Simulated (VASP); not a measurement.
# Be31C15 (a cell with a defect) in VASP: relaxation of the atoms with PBE

Aim: the relaxation of the atoms of Be31C15 (a cell with a defect) with PBE.

All numbers are computed with VASP 6.6.1; they aren't measurements. Logs are shortened: lines on timing, memory, paths and dates and some standing lists are left out, and cuts for length are marked.

### Step 1. The cell of the first run

The cell holds a defect, 46 atoms: a = 7.497 Å, b = 7.497 Å, c = 7.497 Å, α = 109.47°, β = 109.47°, γ = 109.47°.

### Step 2. Relaxation of the atoms, PBE, collinear spin

INCAR

```
PREC = Accurate ; ENCUT = 520
EDIFF = 1E-7 ; ISMEAR = 0
SIGMA = 0.01 ; LREAL = Auto
LASPH = True ; NELM = 150
ALGO = Normal ; ISIF = 2
LWAVE = False ; LCHARG = False
ISPIN = 2 ; MAGMOM = 0 0 0.01 0.01 0 0 0 0.01 0 0 0.01 0.01 0 0.01 0 0 0.01 0.01 0 0 0 0 0.01 0 0 0.01 0.01 0 0.01 0 0.01 0.02 -0.01 0.04 -0.01 0 0 0 0 0.04 0.04 -0.01 0 0 0 0
LORBIT = 11 ; NUPDOWN = 1.0
GGA = PE ; IBRION = 2
NSW = 100 ; EDIFFG = -0.02
NELECT = 123.0
```

KPOINTS

```
regular mesh
0
Gamma
  1 1 1
```

POSCAR

```
Be31C15
1.0
   -4.3283941100      4.3283941100      4.3283941100
    4.3283941100     -4.3283941100      4.3283941100
    4.3283941100      4.3283941100     -4.3283941100
Be C
31 15
Direct
    0.0000000000      0.0000000000      0.2500000000
    0.0000000000      0.2500000000      0.0000000000
    0.0000000000      0.5000000000      0.7500000000
    0.0000000000      0.7500000000      0.5000000000
    0.2500000000      0.2500000000      0.7500000000
    0.2500000000      0.5000000000      0.5000000000
    0.2500000000      0.7500000000      0.2500000000
    0.5000000000      0.0000000000      0.7500000000
    0.5000000000      0.2500000000      0.5000000000
    0.5000000000      0.5000000000      0.2500000000
    0.5000000000      0.7500000000      0.0000000000
    0.7500000000      0.0000000000      0.5000000000
    0.7500000000      0.2500000000      0.2500000000
    0.7500000000      0.5000000000      0.0000000000
    0.7500000000      0.7500000000      0.7500000000
    0.0000000000      0.0000000000      0.7500000000
    0.0000000000      0.2500000000      0.5000000000
    0.0000000000      0.5000000000      0.2500000000
    0.0000000000      0.7500000000      0.0000000000
    0.2500000000      0.0000000000      0.5000000000
    0.2500000000      0.2500000000      0.2500000000
    0.2500000000      0.5000000000      0.0000000000
    0.2500000000      0.7500000000      0.7500000000
    0.5000000000      0.0000000000      0.2500000000
    0.5000000000      0.2500000000      0.0000000000
    0.5000000000      0.5000000000      0.7500000000
    0.5000000000      0.7500000000      0.5000000000
    0.7500000000      0.0000000000      0.0000000000
    0.7500000000      0.2500000000      0.7500000000
    0.7500000000      0.5000000000      0.5000000000
    0.7500000000      0.7500000000      0.2500000000
    0.0000000000      0.0000000000      0.0000000000
    0.0000000000      0.2500000000      0.7500000000
    0.0000000000      0.5000000000      0.5000000000
    0.0000000000      0.7500000000      0.2500000000
    0.2500000000      0.0000000000      0.7500000000
    0.2500000000      0.2500000000      0.5000000000
    0.2500000000      0.5000000000      0.2500000000
    0.2500000000      0.7500000000      0.0000000000
    0.5000000000      0.0000000000      0.5000000000
    0.5000000000      0.5000000000      0.0000000000
    0.5000000000      0.7500000000      0.7500000000
    0.7500000000      0.0000000000      0.2500000000
    0.7500000000      0.2500000000      0.0000000000
    0.7500000000      0.5000000000      0.7500000000
    0.7500000000      0.7500000000      0.5000000000
```

Potentials or basis: VASP PAW PBE potentials, release 64 (Be, C).

Started as:

```sh
$ cat potpaw_PBE.64/Be/POTCAR potpaw_PBE.64/C/POTCAR > POTCAR
$ mpirun -np 1 vasp_gam > vasp.out
```

OUTCAR:

```text
PREC = Accurate
   ENCUT = 520
   EDIFF = 1E-7
   ISMEAR = 0
   LREAL = Auto
   LASPH = True
   NELM = 150
   ISIF = 2
   ISPIN = 2
   LORBIT = 11
   NUPDOWN = 1.0
   GGA = PE
   IBRION = 2
   NSW = 100
   EDIFFG = -0.02
   NELECT = 123.0

 ion  position               nearest neighbor table
   1  0.000  0.000  0.250-  32 1.87  35 1.87  37 1.87  43 1.87  28 2.16  31 2.16  17 2.16  19 2.16
                            20 2.16  21 2.16
   2  0.000  0.250  0.000-  32 1.87  33 1.87  38 1.87  44 1.87  28 2.16  29 2.16  16 2.16  18 2.16
                            21 2.16  22 2.16
   3  0.000  0.500  0.750-  33 1.87  34 1.87  39 1.87  45 1.87  29 2.16  30 2.16  17 2.16  19 2.16
                            22 2.16  23 2.16
   4  0.000  0.750  0.500-  34 1.87  35 1.87  36 1.87  46 1.87  30 2.16  31 2.16  16 2.16  18 2.16
                            20 2.16  23 2.16
   5  0.250  0.250  0.750-  33 1.87  36 1.87  37 1.87  41 1.87  25 2.16  26 2.16  16 2.16  17 2.16
                            20 2.16  22 2.16
   6  0.250  0.500  0.500-  34 1.87  37 1.87  38 1.87  42 1.87  26 2.16  27 2.16  17 2.16  18 2.16
                            21 2.16  23 2.16
   7  0.250  0.750  0.250-  35 1.87  38 1.87  39 1.87  40 1.87  24 2.16  27 2.16  18 2.16  19 2.16
                            20 2.16  22 2.16
   8  0.500  0.000  0.750-  36 1.87  40 1.87  42 1.87  44 1.87  28 2.16  29 2.16  20 2.16  23 2.16
                            25 2.16  27 2.16
   9  0.500  0.250  0.500-  37 1.87  40 1.87  45 1.87  26 2.16  29 2.16  30 2.16  20 2.16  21 2.16
[... 68 lines left out ...]
  45  0.750  0.500  0.750-   3 1.87   9 1.87  14 1.87  15 1.87  19 1.87  26 1.87  29 1.87  30 1.87

  46  0.750  0.750  0.500-   4 1.87  10 1.87  12 1.87  15 1.87  16 1.87  27 1.87  30 1.87  31 1.87

  LATTYP: Found a body centered cubic cell.
 ALAT       =     8.6567882200

  Lattice vectors:

 A1 = (  -4.3283941100,   4.3283941100,   4.3283941100)
 A2 = (   4.3283941100,  -4.3283941100,   4.3283941100)
 A3 = (   4.3283941100,   4.3283941100,  -4.3283941100)

Analysis of symmetry for initial positions (statically):
=====================================================================
 Subroutine PRICEL returns:
 Original cell was already a primitive cell.

 Routine SETGRP: Setting up the symmetry group for a
 body centered cubic supercell.

 Subroutine GETGRP returns: Found  6 space group operations
 (whereof  2 operations were pure point group operations)
 out of a pool of 48 trial point group operations.

The static configuration has the point symmetry C_1h.
 The point group associated with its full space group is C_3v.

Analysis of symmetry for dynamics (positions and initial velocities):
=====================================================================
 Subroutine PRICEL returns:
 Original cell was already a primitive cell.

 Routine SETGRP: Setting up the symmetry group for a
 body centered cubic supercell.

 Subroutine GETGRP returns: Found  6 space group operations
 (whereof  2 operations were pure point group operations)
 out of a pool of 48 trial point group operations.

The dynamic configuration has the point symmetry C_1h.
 The point group associated with its full space group is C_3v.

Analysis of structural, dynamic, and magnetic symmetry:
=====================================================================
 Subroutine PRICEL returns:
 Original cell was already a primitive cell.

 Routine SETGRP: Setting up the symmetry group for a
 body centered cubic supercell.

 Subroutine GETGRP returns: Found  2 space group operations
 (whereof  2 operations were pure point group operations)
 out of a pool of 48 trial point group operations.

The overall configuration has the point symmetry C_1h.

 Subroutine INISYM returns: Found  2 space group operations
 (whereof  2 operations are pure point group operations),
 and found     1 'primitive' translations

----------------------------------------------------------------------------------------

                                     Primitive cell

  volume of cell :     324.3698

  direct lattice vectors                    reciprocal lattice vectors
    -4.328394110  4.328394110  4.328394110     0.000000000  0.115516283  0.115516283
[... 154 lines left out ...]
   IBRION =      2    ionic relax: 0-MD 1-quasi-New 2-CG
   NFREE  =      1    steps in history (QN), initial steepest desc. (CG)
   ISIF   =      2    stress and relaxation
   ISYM   =      2    0-nonsym 1-usesym 2-fastsym
   POTIM  = 0.5000    time-step for ionic-motion
   TEBEG  =    0.0;   TEEND  =   0.0 temperature during run
   PSTRESS=    0.0 pullay stress
   NELECT =     123.0000    total number of electrons
   NUPDOWN=       1.0000    fix difference up-down
   EMIN   =  10.00;   EMAX   =-10.00  energy-range for DOS
   EFERMI =   0.00;   METHOD = LEGACY
   ISMEAR =     0;   SIGMA  =   0.01  broadening in eV -4-tet -1-fermi 0-gaus
   EFERMI_NEDOS =   21; number of points for ismear=-14 and -15
   IALGO  =     38    algorithm
   IMIX   =      4    mixing-type and parameters
     AMIX     =   0.40;   BMIX     =  1.00
     AMIX_MAG =   1.60;   BMIX_MAG =  1.00
  volume/ion in A,a.u.               =       7.05        47.59
  Fermi-wavevector in a.u.,A,eV,Ry     =   1.184940  2.239212 19.103710  1.404083
  Thomas-Fermi vector in A             =   2.321144
   LORBIT       =     11    0 simple, 1 ext, 2 COOP (PROOUT), +10 PAW based schemes
   GGA     = PE    functional components
   LHFCALC =     F    Hartree Fock is set to
   AEXX    =    0.0000 exact exchange contribution
   IVDW    =     0    specifies the selected vdW correction
   LEPSILON=     F    determine dielectric tensor
   LRPA    =     F    only Hartree local field effects (RPA)
 conjugate gradient relaxation of ions
 spin polarized calculation
 Gauss-broadening in eV      SIGMA  =   0.01
  energy-cutoff  :      520.00
  volume of cell :      324.37
 maximum number of plane-waves:      4343
 NGX is ok and might be reduce to    54
   NGX = 27   NGY = 27   NGZ = 27

--------------------------------------- Ionic step        1  -------------------------------------------

 number of electron     122.9999982 magnetization       1.0000000

 Free energy of the ion-electron system (eV)
  ---------------------------------------------------
  ext. energy  EPLUGINS =         0.00000000
  ---------------------------------------------------
  free energy    TOTEN  =      -251.94773695 eV

  energy without entropy =     -251.94732637  energy(sigma->0) =     -251.94753166

------------------------ aborting loop because EDIFF is reached ----------------------------------------

  FORCE on cell =-STRESS in cart. coord.  units (eV):
  Direction    XX          YY          ZZ          XY          YZ          ZX
  --------------------------------------------------------------------------------------
  -------------------------------------------------------------------------------------
  Total        2.1975465      8.5603552      8.5603552     -2.0325415     -1.7718691     -2.0325415
  in kB       10.8544613     42.2826292     42.2826292    -10.0394428     -8.7518894    -10.0394429
  external PRESSURE =      31.8065732 kB  Pullay stress =       0.0000000 kB
[... 221 lines left out ...]
  FREE ENERGIE OF THE ION-ELECTRON SYSTEM (eV)
  ---------------------------------------------------
  free  energy   TOTEN  =      -253.0114946183 eV

  energy  without entropy=     -253.0114946183  energy(sigma->0) =     -253.01149462

[... ionic steps 4 to 13 ...]

--------------------------------------- Ionic step       14  -------------------------------------------

 number of electron     122.9999997 magnetization       1.0000000

------------------------ aborting loop because EDIFF is reached ----------------------------------------
[... 155 lines left out ...]
--------------------------------------- Ionic step       16  -------------------------------------------

 number of electron     122.9999997 magnetization       1.0000000

 Free energy of the ion-electron system (eV)
  ---------------------------------------------------
  ext. energy  EPLUGINS =         0.00000000
  ---------------------------------------------------
  free energy    TOTEN  =      -253.27013085 eV

  energy without entropy =     -253.27013085  energy(sigma->0) =     -253.27013085

 E-fermi :   6.9429     XC(G=0): -11.2710

 val. band max:        8.3915903042   @ k =   0.0000   0.0000   0.0000
 cond. band min:       8.6855351637   @ k =   0.0000   0.0000   0.0000
 fundamental gap:      0.2939448595
 Fermi energy:         8.5039151603

 spin component 1

 k-point     1 :       0.0000    0.0000    0.0000
  band No.  band energies     occupation
      1      -7.6354      1.00000
      2      -5.4366      1.00000
      3      -5.4200      1.00000
      4      -5.3900      1.00000
      5      -5.3861      1.00000
      6      -5.3859      1.00000
[... 65 lines left out ...]
     72      12.4290      0.00000
     73      12.4636      0.00000
 Fermi energy:         6.9429104260

 spin component 2

 k-point     1 :       0.0000    0.0000    0.0000
  band No.  band energies     occupation
      1      -7.5886      1.00000
      2      -5.4012      1.00000
      3      -5.4008      1.00000
      4      -5.3707      1.00000
      5      -5.3488      1.00000
      6      -5.3448      1.00000
[... 65 lines left out ...]
     72      12.5206      0.00000
     73      12.5308      0.00000
 [bands above 73 left out]

------------------------ aborting loop because EDIFF is reached ----------------------------------------

  FORCE on cell =-STRESS in cart. coord.  units (eV):
  Direction    XX          YY          ZZ          XY          YZ          ZX
  --------------------------------------------------------------------------------------
  -------------------------------------------------------------------------------------
  Total        5.9393907      9.8087304      9.8087304     -0.8019054     -0.5622504     -0.8019055
  in kB       29.3367566     48.4487967     48.4487967     -3.9608950     -2.7771543     -3.9608954
  external PRESSURE =      42.0781167 kB  Pullay stress =       0.0000000 kB
[... 61 lines left out ...]
  FREE ENERGIE OF THE ION-ELECTRON SYSTEM (eV)
  ---------------------------------------------------
  free  energy   TOTEN  =      -253.2701308455 eV

  energy  without entropy=     -253.2701308455  energy(sigma->0) =     -253.27013085

 reached required accuracy - stopping structural energy minimisation

 total charge

# of ion       s       p       d       tot
------------------------------------------
    1        0.424   0.852   0.000   1.277
    2        0.424   0.852   0.000   1.277
    3        0.421   0.845   0.000   1.265
    4        0.421   0.845   0.000   1.265
    5        0.425   0.854   0.000   1.279
    6        0.420   0.830   0.000   1.250
[... 38 lines left out ...]
   45        0.802   1.696   0.000   2.498
   46        0.802   1.696   0.000   2.498
--------------------------------------------------
tot         25.272  51.471   0.000  76.743

 magnetization (x)

# of ion       s       p       d       tot
------------------------------------------
    1       -0.000   0.006   0.000   0.006
    2       -0.000   0.006   0.000   0.006
    3        0.000   0.008   0.000   0.008
    4        0.000   0.008   0.000   0.008
    5       -0.000   0.006   0.000   0.006
    6       -0.000   0.003   0.000   0.003
[... 38 lines left out ...]
   45        0.004  -0.004   0.000  -0.000
   46        0.004  -0.004   0.000  -0.000
--------------------------------------------------
tot          0.134   0.140   0.000   0.274
```

It took 25 min on 1 thread of AMD EPYC 7R13 (Zen 3), shared host; peak memory 0.53 GiB.

What came out:

| Quantity | Value |
| --- | --- |
| Free energy | -253.2701 eV |
| Energy gained by relaxing | 28.7 meV/atom |
| Ionic steps | 16 |
| Largest force after relaxing | 0.019 eV/Å |
| Net moment | 1.00 μB per cell |
| Site moments | Be +0.01, +0.00, +0.02 (each value once); C +0.02, -0.01, +0.03, -0.00, +0.00 (each value once) μB |
| Valence electrons inside the program's atomic spheres | Be 1.28, 1.26, 1.25, 1.27, 1.20, 1.31, 1.23, 1.21, 1.22, 1.32 (each value once); C 2.54, 2.51, 2.49, 2.55, 2.50 (each value once) |

Forces on the atoms (eV/Å):
```
Be   0.007  0.006 -0.003
Be   0.007 -0.003  0.006
Be  -0.007 -0.007  0.004
Be  -0.007  0.004 -0.007
Be  -0.005  0.000 -0.004
Be  -0.004  0.007  0.007
Be  -0.005 -0.004  0.000
Be  -0.008  0.004  0.000
Be   0.005 -0.003 -0.002
Be   0.005 -0.002 -0.003
Be  -0.008  0.000  0.004
Be   0.002 -0.001  0.004
Be   0.002 -0.002 -0.002
Be   0.002  0.004 -0.001
Be   0.000 -0.004 -0.004
Be  -0.005  0.008  0.007
Be  -0.006 -0.010  0.001
Be  -0.006  0.001 -0.010
Be  -0.005  0.007  0.008
Be   0.009 -0.001 -0.004
Be  -0.003  0.002  0.002
Be   0.009 -0.004 -0.001
Be   0.011  0.004  0.004
Be  -0.002 -0.001  0.007
Be  -0.002  0.007 -0.001
Be  -0.004 -0.006  0.000
Be  -0.004  0.000 -0.006
Be  -0.007 -0.001 -0.001
Be   0.005 -0.009  0.002
Be  -0.008 -0.002 -0.002
Be   0.005  0.002 -0.009
C   -0.014 -0.002 -0.002
C    0.002 -0.011 -0.003
C    0.000 -0.003 -0.003
C    0.002 -0.003 -0.011
C    0.013 -0.014  0.004
C   -0.004  0.006  0.000
C   -0.004  0.000  0.006
C    0.013  0.004 -0.014
C    0.000  0.007  0.008
C    0.000  0.008  0.007
C   -0.004  0.008  0.008
C    0.008  0.005 -0.009
C    0.008 -0.009  0.005
C    0.004  0.012 -0.007
C    0.004 -0.007  0.012
```

Step by step:
| step | energy change (eV) | largest force (eV/Å) | pressure (GPa) |
| --- | --- | --- | --- |
| 1 | 0.0000 | 1.9044 | 3.18 |
| 2 | -1.0591 | 0.8031 | 3.98 |
| 3 | -1.0638 | 0.7357 | 4.08 |
| 4 | -1.2410 | 0.3942 | 4.12 |
| 5 | -1.2530 | 0.2806 | 4.18 |
| 6 | -1.2955 | 0.1545 | 4.13 |
| 7 | -1.2991 | 0.1751 | 4.12 |
| 8 | -1.3124 | 0.0871 | 4.11 |
| 9 | -1.3131 | 0.0801 | 4.11 |
| 10 | -1.3176 | 0.0578 | 4.12 |
| 11 | -1.3182 | 0.0635 | 4.13 |
| 12 | -1.3205 | 0.0451 | 4.16 |
| 13 | -1.3207 | 0.0468 | 4.16 |
| 14 | -1.3218 | 0.0236 | 4.19 |
| 15 | -1.3220 | 0.0311 | 4.20 |
| 16 | -1.3224 | 0.0191 | 4.21 |

Final structure:
```cif
data_structure
_symmetry_space_group_name_H-M 'P 1'
_symmetry_Int_Tables_number 1
_cell_length_a 7.4970
_cell_length_b 7.4970
_cell_length_c 7.4970
_cell_angle_alpha 109.471
_cell_angle_beta 109.471
_cell_angle_gamma 109.471
_cell_volume 324.37
loop_
_atom_site_label
_atom_site_type_symbol
_atom_site_fract_x
_atom_site_fract_y
_atom_site_fract_z
_atom_site_occupancy
Be1 Be 0.99781 0.99787 0.24665 1
Be2 Be 0.99781 0.24665 0.99787 1
Be3 Be 0.00688 0.50242 0.75760 1
Be4 Be 0.00688 0.75760 0.50242 1
Be5 Be 0.24601 0.24249 0.74600 1
Be6 Be 0.25079 0.50396 0.50396 1
Be7 Be 0.24601 0.74600 0.24249 1
Be8 Be 0.49572 0.99801 0.74970 1
Be9 Be 0.50083 0.25237 0.50774 1
Be10 Be 0.50083 0.50774 0.25237 1
Be11 Be 0.49572 0.74970 0.99801 1
Be12 Be 0.75531 0.00002 0.50388 1
Be13 Be 0.75681 0.24878 0.24878 1
Be14 Be 0.75531 0.50388 0.00002 1
Be15 Be 0.75082 0.75449 0.75449 1
Be16 Be 0.02361 0.00318 0.77314 1
Be17 Be 0.99706 0.24718 0.50076 1
Be18 Be 0.99706 0.50076 0.24718 1
Be19 Be 0.02361 0.77314 0.00318 1
Be20 Be 0.24741 0.99841 0.49431 1
Be21 Be 0.23613 0.24264 0.24264 1
Be22 Be 0.24741 0.49431 0.99841 1
Be23 Be 0.25971 0.78161 0.78161 1
Be24 Be 0.48961 0.98581 0.23803 1
Be25 Be 0.48961 0.23803 0.98581 1
Be26 Be 0.49955 0.50123 0.74536 1
Be27 Be 0.49955 0.74536 0.50123 1
Be28 Be 0.74330 0.99822 0.99822 1
Be29 Be 0.75318 0.25175 0.74971 1
Be30 Be 0.76307 0.51326 0.51326 1
Be31 Be 0.75318 0.74971 0.25175 1
C1 C 0.99042 0.00202 0.00202 1
C2 C 0.00086 0.24664 0.75047 1
C3 C 0.99039 0.49346 0.49346 1
C4 C 0.00086 0.75047 0.24664 1
C5 C 0.25161 0.00106 0.74011 1
C6 C 0.25227 0.25100 0.49446 1
C7 C 0.25227 0.49446 0.25100 1
C8 C 0.25161 0.74011 0.00106 1
C9 C 0.49988 0.00286 0.49275 1
C10 C 0.49988 0.49275 0.00286 1
C11 C 0.49681 0.75002 0.75002 1
C12 C 0.74274 0.00076 0.24824 1
C13 C 0.74274 0.24824 0.00076 1
C14 C 0.74556 0.49661 0.74298 1
C15 C 0.74556 0.74298 0.49661 1
```

Caveat: the k points lie up to 1.03 Å⁻¹ apart, too coarse for converged energies, forces and pressures; the cell carries a net charge on a neutralising background, which shifts energy and pressure; the cell is charged against a uniform background, so pressure and absolute levels hang on convention; the total moment is fixed, so each spin has its own Fermi level and the state may be an excited one.
